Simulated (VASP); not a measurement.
# AgB2 (P6/mmm) in VASP: further runs, part 2 of 2

VASP 6.6.1. Earlier steps stand in the parts before.

### 3 Single point, r2SCAN

The input, INCAR:

```
SYSTEM = AgB2
PREC = Accurate
ENCUT = 280
EDIFF = 1E-6
ISMEAR = 0
SIGMA = 0.05
LREAL = .False.
LASPH = .True.
NELM = 100
ALGO = Normal
ISIF = 2
LWAVE = .False.
LCHARG = .False.
METAGGA = R2SCAN
LMIXTAU = .True.
ADDGRID = .False.
```

The input, KPOINTS:

```
regular mesh
0
Gamma
  3 3 3
  0 0 0
```

The input, POSCAR:

```
AgB2
1.0
    3.0000000000      0.0000000000      0.0000000000
   -1.5000000000      2.5980762114      0.0000000000
    0.0000000000      0.0000000000      3.2400000000
Ag B
1 2
Direct
    0.0172000000      0.0014340000     -0.0107780000
    0.6537670000      0.3220700000      0.4709270000
    0.3421410000      0.7037590000      0.5156140000
```

Potentials or basis: VASP PAW PBE potentials, release 64 (Ag, B).

Command:

```bash
cat potpaw_PBE.64/Ag/POTCAR potpaw_PBE.64/B/POTCAR > POTCAR
mpirun -np 1 vasp_std > vasp.out
```

OUTCAR:

```text
SYSTEM = AgB2
   PREC = Accurate
   ENCUT = 280
   EDIFF = 1E-6
   ISMEAR = 0
   LREAL = .False.
   LASPH = .True.
   NELM = 100
   ISIF = 2
   METAGGA = R2SCAN

 Found     14 irreducible k-points:

 Following reciprocal coordinates:
            Coordinates               Weight
  0.000000  0.000000  0.000000      1.000000
  0.333333  0.000000  0.000000      2.000000
  0.000000  0.333333  0.000000      2.000000
 -0.333333  0.333333  0.000000      2.000000
  0.333333  0.333333  0.000000      2.000000
  0.000000  0.000000  0.333333      2.000000
   k-points           NKPTS =     14   k-points in BZ     NKDIM =     14   number of bands    NBANDS=     12
   number of dos      NEDOS =    301   number of ions     NIONS =      3
   total plane-waves  NPLWV =   4608
   dimension x,y,z NGX =    16 NGY =   16 NGZ =   18
   dimension x,y,z NGXF=    32 NGYF=   32 NGZF=   36
   ions per type =               1   2
   NGX,Y,Z   is equivalent  to a cutoff of   8.87,  8.87,  9.24 a.u.
   NGXF,Y,Z  is equivalent  to a cutoff of  17.73, 17.73, 18.47 a.u.
 SYSTEM =  AgB2
   PREC   = accura    normal or accurate (medium, high low for compatibility)
   ISTART =      0    job   : 0-new  1-cont  2-samecut
   ICHARG =      2    charge: 1-file 2-atom 10-const
   ISPIN  =      1    spin polarized calculation?
   LNONCOLLINEAR =      F non collinear calculations
   LSORBIT =      F    spin-orbit coupling
   LASPH  =      T    aspherical Exc in radial PAW
   ENCUT  =  280.0 eV  20.58 Ry    4.54 a.u.   4.09  4.09  4.42*2*pi/ulx,y,z
   NELM   =    100;   NELMIN=  2; NELMDL= -5     # of ELM steps
   EDIFF  = 0.1E-05   stopping-criterion for ELM
   LREAL  =      F    real-space projection
   EDIFFG = 0.1E-04   stopping-criterion for IOM
   NSW    =      0    number of steps for IOM
   IBRION =     -1    ionic relax: 0-MD 1-quasi-New 2-CG
   NFREE  =      0    steps in history (QN), initial steepest desc. (CG)
   ISIF   =      2    stress and relaxation
   ISYM   =      2    0-nonsym 1-usesym 2-fastsym
   POTIM  = 0.5000    time-step for ionic-motion
   TEBEG  =    0.0;   TEEND  =   0.0 temperature during run
   PSTRESS=    0.0 pullay stress
   NELECT =      17.0000    total number of electrons
   NUPDOWN=      -1.0000    fix difference up-down
   EMIN   =  10.00;   EMAX   =-10.00  energy-range for DOS
   EFERMI =   0.00;   METHOD = LEGACY
   ISMEAR =     0;   SIGMA  =   0.05  broadening in eV -4-tet -1-fermi 0-gaus
   EFERMI_NEDOS =   21; number of points for ismear=-14 and -15
   IALGO  =     38    algorithm
   IMIX   =      4    mixing-type and parameters
     AMIX     =   0.40;   BMIX     =  1.00
     AMIX_MAG =   1.60;   BMIX_MAG =  1.00
  volume/ion in A,a.u.               =       8.42        56.81
  Fermi-wavevector in a.u.,A,eV,Ry     =   1.434779  2.711340 28.008838  2.058591
  Thomas-Fermi vector in A             =   2.554150
   LORBIT       =      0    0 simple, 1 ext, 2 COOP (PROOUT), +10 PAW based schemes
   METAGGA = R2SCAN    functional components
   LHFCALC =     F    Hartree Fock is set to
   AEXX    =    0.0000 exact exchange contribution
   IVDW    =     0    specifies the selected vdW correction
   LEPSILON=     F    determine dielectric tensor
   LRPA    =     F    only Hartree local field effects (RPA)
 non-spin polarized calculation
 Gauss-broadening in eV      SIGMA  =   0.05
  energy-cutoff  :      280.00
  volume of cell :       25.25
 maximum number of plane-waves:       270
   NGX =  9   NGY =  9   NGZ =  9

 number of electron      17.0000003 magnetization

 Free energy of the ion-electron system (eV)
  ---------------------------------------------------
  ext. energy  EPLUGINS =         0.00000000
  ---------------------------------------------------
  free energy    TOTEN  =       -32.84945811 eV

  energy without entropy =      -32.84779190  energy(sigma->0) =      -32.84862500

 E-fermi :  11.5400     XC(G=0): -14.2342

 val. band max:       11.5161158225   @ k =   0.0000   0.3333   0.0000
 cond. band min:      11.6793156206   @ k =   0.3333   0.3333   0.3333
 fundamental gap:      0.1631997981
 Fermi energy:        11.5399550160

 k-point     1 :       0.0000    0.0000    0.0000
  band No.  band energies     occupation
      1      -4.4255      2.00000
      2       3.2788      2.00000
      3       3.6450      2.00000
      4       3.8260      2.00000
      5       5.2886      2.00000
      6       5.4398      2.00000
      7       7.4588      2.00000
      8      11.0949      2.00000
      9      12.7922      0.00000
     10      15.5704      0.00000
     11      16.4377      0.00000
     12      17.6029      0.00000

 k-point     2 :       0.3333    0.0000    0.0000
  band No.  band energies     occupation
      1      -2.2742      2.00000
      2       2.1207      2.00000
      3       3.2653      2.00000
      4       3.5776      2.00000
      5       4.9974      2.00000
      6       5.1890      2.00000
      7       7.4702      2.00000
      8       8.4189      2.00000
      9      11.9714      0.00000
     10      15.9979      0.00000
     11      17.1796      0.00000
     12      18.4513      0.00000

 k-point     3 :       0.0000    0.3333    0.0000
  band No.  band energies     occupation
      1      -2.3503      2.00000
      2       2.0205      2.00000
      3       3.4667      2.00000
      4       3.6427      2.00000
      5       4.9985      2.00000
      6       5.1815      2.00000
      7       7.4784      2.00000
      8       8.6593      2.00000
      9      11.5161      1.49986
     10      16.0105      0.00000
     11      17.4548      0.00000
     12      18.4926      0.00000

 k-point     4 :      -0.3333    0.3333    0.0000
  band No.  band energies     occupation
      1      -2.2713      2.00000
      2       2.1304      2.00000
      3       3.2593      2.00000
      4       3.5915      2.00000
      5       4.9877      2.00000
      6       5.1948      2.00000
      7       7.4782      2.00000
      8       8.3486      2.00000
      9      11.9780      0.00000
     10      15.9900      0.00000
     11      17.2350      0.00000
     12      18.4818      0.00000

 k-point     5 :       0.3333    0.3333    0.0000
  band No.  band energies     occupation
      1       0.7052      2.00000
      2       1.1763      2.00000
      3       1.7020      2.00000
      4       3.6493      2.00000
      5       3.9735      2.00000
      6       5.9458      2.00000
      7       6.0867      2.00000
      8       6.8153      2.00000
      9      15.1992      0.00000
     10      15.8003      0.00000
     11      19.4168      0.00000
     12      19.9602      0.00000

 k-point     6 :       0.0000    0.0000    0.3333
  band No.  band energies     occupation
      1      -3.0670      2.00000
      2       1.7409      2.00000
      3       4.1315      2.00000
      4       4.1862      2.00000
      5       4.6680      2.00000
      6       4.9139      2.00000
      7       5.8037      2.00000
      8      10.0578      2.00000
      9      11.8544      0.00000
     10      17.9568      0.00000
     11      18.0796      0.00000
     12      19.9693      0.00000

 [... further k-points ...]
[... 5 lines left out ...]
  --------------------------------------------------------------------------------------
  -------------------------------------------------------------------------------------
  Total        4.8616188      7.5765895     12.8690531      0.0003692      0.0171423     -0.0646799
  in kB      308.4418714    480.6912198    816.4677289      0.0234209      1.0875825     -4.1035691
  external PRESSURE =     535.2002734 kB  Pullay stress =       0.0000000 kB

 VOLUME and BASIS-vectors are now :
 -----------------------------------------------------------------------------
  energy-cutoff  :      280.00
  volume of cell :       25.25
      direct lattice vectors                 reciprocal lattice vectors
     3.000000000  0.000000000  0.000000000     0.333333333  0.192450090  0.000000000
    -1.500000000  2.598076211  0.000000000     0.000000000  0.384900179  0.000000000
     0.000000000  0.000000000  3.240000000     0.000000000  0.000000000  0.308641975

 POSITION                                       TOTAL-FORCE (eV/Angst)
 -----------------------------------------------------------------------------------
      0.04945      0.00373      3.20508        -0.271609      0.032188      0.252615
      1.47820      0.83676      1.52580         0.096451      1.259837      1.261822
     -0.02922      1.82842      1.67059         0.175158     -1.292025     -1.514437
 -----------------------------------------------------------------------------------
    total drift:                                0.000737      0.000691     -0.000909

  FREE ENERGIE OF THE ION-ELECTRON SYSTEM (eV)
  ---------------------------------------------------
  free  energy   TOTEN  =       -32.8494581076 eV

  energy  without entropy=      -32.8477918983  energy(sigma->0) =      -32.84862500
```

stdout:

```text
POSCAR found type information on POSCAR AgB
 POSCAR found :  2 types and       3 ions
 scaLAPACK will be used
 -----------------------------------------------------------------------------
|                                                                             |
|                                                                             |
|     You enforced a specific xc type in the INCAR file but a different       |
|     I HOPE YOU KNOW WHAT YOU ARE DOING!                                     |
|                                                                             |
 -----------------------------------------------------------------------------

 LDA part: xc-table for (None), standard interpolation
 POSCAR, INCAR and KPOINTS ok, starting setup
 FFT: planning ... GRIDC
 FFT: planning ... GRID_SOFT
 FFT: planning ... GRID
 WAVECAR not read
 entering main loop
```

Run time: 6.6 s. Hardware: 1 thread of Intel Xeon 6975P-C (Granite Rapids), shared host; peak memory 0.11 GiB.

The run converged, but a check on its numbers failed (symmetry, net force, bounds or a known fault of this set-up), so they aren't taken as properties of the crystal.

Caveat: the k mesh is coarse (spacing up to 0.81 Å⁻¹), so the values aren't converged; the cutoff lies under the usual one of these potentials, so the numbers hold a large basis-set error; the PAW data sets were made with another functional, which shifts forces and pressure a little.

### 4 Single point, r2SCAN

Edit INCAR of step 3 so:

```diff
@@ -2,3 +2,3 @@
 PREC = Accurate
-ENCUT = 280
+ENCUT = 650
 EDIFF = 1E-6
```

The input, KPOINTS:

```
regular mesh
0
Gamma
  2 2 2
  0 0 0
```

The input, POSCAR:

```
AgB2
1.0
    3.0000000000      0.0000000000      0.0000000000
   -1.5000000000      2.5980762114      0.0000000000
    0.0000000000      0.0000000000      3.2400000000
Ag B
1 2
Direct
    0.0000000000      0.0000000000      0.0000000000
    0.6666666667      0.3333333333      0.5000000000
    0.3333333333      0.6666666667      0.5000000000
```

Command:

```bash
cat potpaw_PBE.64/Ag/POTCAR potpaw_PBE.64/B/POTCAR > POTCAR
mpirun -np 1 vasp_std > vasp.out
```

It took 14 s on 1 thread of Intel Xeon 6975P-C (Granite Rapids), shared host; peak memory 0.17 GiB.

These settings aren't checked as converged: the numbers below hold their error.

What came out:

| Item | Value |
| --- | --- |
| Free energy | -32.2180 eV |
| Pressure | 57.7 GPa |
| Band gap on the k mesh | none (metal or under the smearing width) |

Caveat: the k mesh is coarse (spacing up to 1.21 Å⁻¹), so the values aren't converged; the pressure on the cell as given is tens of GPa; the PAW data sets were made with another functional, which shifts forces and pressure a little.

### 5 Single point, r2SCAN

INCAR is that of step 4.

KPOINTS is that of step 4.

The input, POSCAR:

```
AgB2
1.0
    3.0000000000      0.0000000000      0.0000000000
   -1.5000000000      2.5980762114      0.0000000000
    0.0000000000      0.0000000000      3.2400000000
Ag B
1 2
Direct
    0.0172000000      0.0014340000     -0.0107780000
    0.6537670000      0.3220700000      0.4709270000
    0.3421410000      0.7037590000      0.5156140000
```

Command:

```bash
cat potpaw_PBE.64/Ag/POTCAR potpaw_PBE.64/B/POTCAR > POTCAR
mpirun -np 1 vasp_std > vasp.out
```

Run time: 14 s. Hardware: 1 thread of Intel Xeon 6975P-C (Granite Rapids), shared host; peak memory 0.16 GiB.

These settings aren't checked as converged: the numbers below hold their error.

Results:

```
Free energy            : -32.1069 eV
Pressure               : 59.6 GPa
Largest force          : 1.616 eV/Å
Band gap on the k mesh : none (metal or under the smearing width)
```

Caveat: the k mesh is coarse (spacing up to 1.21 Å⁻¹), so the values aren't converged; the PAW data sets were made with another functional, which shifts forces and pressure a little.

### 6 Single point, r2SCAN

Edit INCAR of step 5 so:

```diff
@@ -2,3 +2,3 @@
 PREC = Accurate
-ENCUT = 650
+ENCUT = 340
 EDIFF = 1E-6
```

The input, KPOINTS:

```
regular mesh
0
Gamma
  3 3 3
  0 0 0
```

The input, POSCAR:

```
AgB2
1.0
    3.0000000000      0.0000000000      0.0000000000
   -1.5000000000      2.5980762114      0.0000000000
    0.0000000000      0.0000000000      3.2400000000
Ag B
1 2
Direct
    0.0000000000      0.0000000000      0.0000000000
    0.6666666667      0.3333333333      0.5000000000
    0.3333333333      0.6666666667      0.5000000000
```

Potentials or basis: VASP PAW PBE potentials, release 64 (Ag, B).

Command:

```bash
cat potpaw_PBE.64/Ag/POTCAR potpaw_PBE.64/B/POTCAR > POTCAR
mpirun -np 1 vasp_std > vasp.out
```

Wall time 6.5 s (1 thread of Intel Xeon 6975P-C (Granite Rapids), shared host); peak memory 0.12 GiB.

The run converged, but some of its settings lie outside the range that counts as converged, so its numbers aren't taken as properties of the crystal.

What came out:

| Property | Result |
| --- | --- |
| Free energy | -33.1049 eV |
| Band gap on the k mesh | none (metal or under the smearing width) |

Caveat: the k mesh is coarse (spacing up to 0.81 Å⁻¹), so the values aren't converged; the cutoff is under 1.25 times the usual one of these potentials, so pressure, stress and relaxed cells hold a basis-set (Pulay) error; the pressure on the cell as given is tens of GPa; the PAW data sets were made with another functional, which shifts forces and pressure a little.
